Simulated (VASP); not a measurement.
# Na3Ca (P1) in VASP: further runs, part 2 of 2

VASP 6.6.1. The steps go on from the part before.

### 6 Single point, r2SCAN

This run uses another cell than the first one, of 39.96 Å³/atom.

POSCAR

```
Na3Ca
1.0
    5.3547200000      0.0199500000      0.1330200000
    0.0199500000      5.6084000000      0.0602800000
    0.1330200000      0.0602800000      5.3263400000
Na Ca
3 1
Direct
    0.9981754414      0.5017679545      0.5016361636
    0.4977600000      0.0006400000      0.4969700000
    0.4969600000      0.5016700000      0.0009800000
    0.9970800000      0.9998100000      0.9978100000
```

INCAR.step1

```
SYSTEM = Na3Ca
ALGO     = Normal         ! electronic algorithm
EDIFF    = 1E-5           ! SCF threshold, eV
ENCUT    = 550            ! plane-wave cutoff, eV
GGA      = PE             ! functional
GGA_COMPAT= .FALSE.      
ISMEAR   = 0              ! smearing method
LASPH    = .TRUE.         ! aspherical terms in the spheres
LCHARG   = .FALSE.        ! write CHGCAR
LREAL    = .FALSE.        ! projectors in reciprocal space
LWAVE    = .TRUE.         ! write WAVECAR
NBANDS   = 24             ! bands
NELM     = 120            ! most SCF steps
PREC     = Accurate       ! precision mode
SIGMA    = 0.1            ! smearing width, eV
```

INCAR.step2

```
SYSTEM = Na3Ca
ALGO     = Normal         ! electronic algorithm
EDIFF    = 1E-6           ! SCF threshold, eV
ENCUT    = 550            ! plane-wave cutoff, eV
GGA_COMPAT= .FALSE.      
ISIF     = 2              ! what is computed and relaxed
ISMEAR   = 0              ! smearing method
ISTART   = 1            
LASPH    = .TRUE.         ! aspherical terms in the spheres
LCHARG   = .FALSE.        ! write CHGCAR
LMIXTAU  = .TRUE.       
LREAL    = .FALSE.        ! projectors in reciprocal space
LWAVE    = .FALSE.        ! write WAVECAR
METAGGA  = R2SCAN         ! meta-GGA
NBANDS   = 24             ! bands
NELM     = 120            ! most SCF steps
PREC     = Accurate       ! precision mode
SIGMA    = 0.1            ! smearing width, eV
```

KPOINTS

```
k-points
0
G
  3 3 3
  0 0 0
```

Potentials or basis: VASP PAW PBE potentials, release 64 (Na_pv, Ca_sv).

On the command line:

```console
cat potpaw_PBE.64/Na_pv/POTCAR potpaw_PBE.64/Ca_sv/POTCAR > POTCAR
cp INCAR.step1 INCAR
mpirun -np 1 vasp_std > vasp.out
cp INCAR.step2 INCAR
mpirun -np 1 vasp_std > vasp.out
```

OUTCAR:

```text
SYSTEM = Na3Ca
   EDIFF = 1E-6
   ENCUT = 550
   ISIF = 2
   ISMEAR = 0
   ISTART = 1
   LASPH = .TRUE.
   LREAL = .FALSE.
   METAGGA = R2SCAN
   NELM = 120
   PREC = Accurate

 ion  position               nearest neighbor table
   1  0.998  0.502  0.502-
   2  0.498  0.001  0.497-
   3  0.497  0.502  0.001-
   4  0.997  1.000  0.998-

[... 567 lines left out ...]
------------------------ aborting loop because EDIFF is reached ----------------------------------------

  FORCE on cell =-STRESS in cart. coord.  units (eV):
  Direction    XX          YY          ZZ          XY          YZ          ZX
  --------------------------------------------------------------------------------------
  -------------------------------------------------------------------------------------
  Total       -0.1654358     -0.1882689     -0.1788243      0.0029160      0.0222212     -0.0088251
  in kB       -1.6582989     -1.8871738     -1.7925025      0.0292297      0.2227415     -0.0884612
  external PRESSURE =      -1.7793251 kB  Pullay stress =       0.0000000 kB

 VOLUME and BASIS-vectors are now :
 -----------------------------------------------------------------------------
  energy-cutoff  :      550.00
  volume of cell :      159.84
      direct lattice vectors                 reciprocal lattice vectors
     5.354720000  0.019950000  0.133020000     0.186869178 -0.000614639 -0.004659914
     0.019950000  5.608400000  0.060280000    -0.000614639  0.178327686 -0.002002845
     0.133020000  0.060280000  5.326340000    -0.004659914 -0.002002845  0.187885226

 POSITION                                       TOTAL-FORCE (eV/Angst)
 -----------------------------------------------------------------------------------
      5.42169      2.86427      2.83491        -0.007441     -0.015015     -0.001759
      2.73149      0.04348      2.71328        -0.010239      0.011520     -0.007162
      2.67122      2.82354      0.10157         0.003665     -0.006932     -0.001210
      5.49176      5.68737      5.50758         0.014015      0.010426      0.010131
 -----------------------------------------------------------------------------------
    total drift:                               -0.039913      0.014347     -0.008392

  FREE ENERGIE OF THE ION-ELECTRON SYSTEM (eV)
  ---------------------------------------------------
  free  energy   TOTEN  =       -17.3570427282 eV

  energy  without entropy=      -17.3342779640  energy(sigma->0) =      -17.34566035
```

OUTCAR.step1:

```text
SYSTEM = Na3Ca
   EDIFF = 1E-5
   ENCUT = 550
   GGA = PE
   ISMEAR = 0
[... 599 lines left out ...]
      5.42169      2.86427      2.83491        -0.002785     -0.007326     -0.012450
      2.73149      0.04348      2.71328        -0.003437      0.002647      0.009206
      2.67122      2.82354      0.10157         0.002057     -0.007440     -0.004324
      5.49176      5.68737      5.50758         0.004165      0.012119      0.007568
 -----------------------------------------------------------------------------------
    total drift:                                0.000056      0.001281     -0.000431

  FREE ENERGIE OF THE ION-ELECTRON SYSTEM (eV)
  ---------------------------------------------------
  free  energy   TOTEN  =        -5.5319320930 eV

  energy  without entropy=       -5.5073977440  energy(sigma->0) =       -5.51966492
```

Wall time 8.2 min (1 thread of Oxide Virtual Turin-like, shared host); peak memory 0.28 GiB.

Results:

```
Free energy            : -17.3570 eV
Pressure               : -0.2 GPa
Largest force          : 0.020 eV/Å
Band gap on the k mesh : zero (an odd number of electrons rules out a gap without spin polarisation)
```

Forces in eV/Å, atoms in the order of the input:
```
Na  -0.007 -0.015 -0.002
Na  -0.010  0.012 -0.007
Na   0.004 -0.007 -0.001
Ca   0.014  0.010  0.010
```

Caveat: the k points lie up to 0.39 Å⁻¹ apart, too coarse for converged energies and pressures of a metal; the PAW data sets were made with another functional, which shifts forces and pressure a little.

### 7 The runs side by side

```csv
cell,gap on the mesh (eV),pressure (GPa),largest force (eV/Å)
"a = 5.347, b = 5.599, c = 5.319 Å, angles 88.7, 87.1, 89.6°, 4 atoms, atomic positions A",none,-0.1,0.02
"a = 5.356, b = 5.609, c = 5.328 Å, angles 88.7, 87.1, 89.6°, 4 atoms, atomic positions A",none,-0.2,0.02
"a = 5.356, b = 5.609, c = 5.328 Å, angles 88.7, 87.1, 89.6°, 4 atoms, atomic positions B",none,-0.2,0.02
"a = 5.356, b = 5.609, c = 5.328 Å, angles 88.7, 87.1, 89.6°, 4 atoms, atomic positions C",none,-0.2,0.02
"a = 5.356, b = 5.609, c = 5.328 Å, angles 88.7, 87.1, 89.6°, 4 atoms, atomic positions D",none,-0.2,0.02
```

Alike in all rows: task single point; level r2SCAN; potentials or basis VASP PAW PBE potentials, release 64 (Na_pv, Ca_sv); no spin polarisation; k mesh 3 × 3 × 3; cutoff (eV) 550; smearing gaussian 0.1 eV.

Caveats: all runs use coarse meshes; the PAW data sets were made with another functional, which shifts forces and pressure a little.

Absolute energies hang on the potentials; compare differences alone.
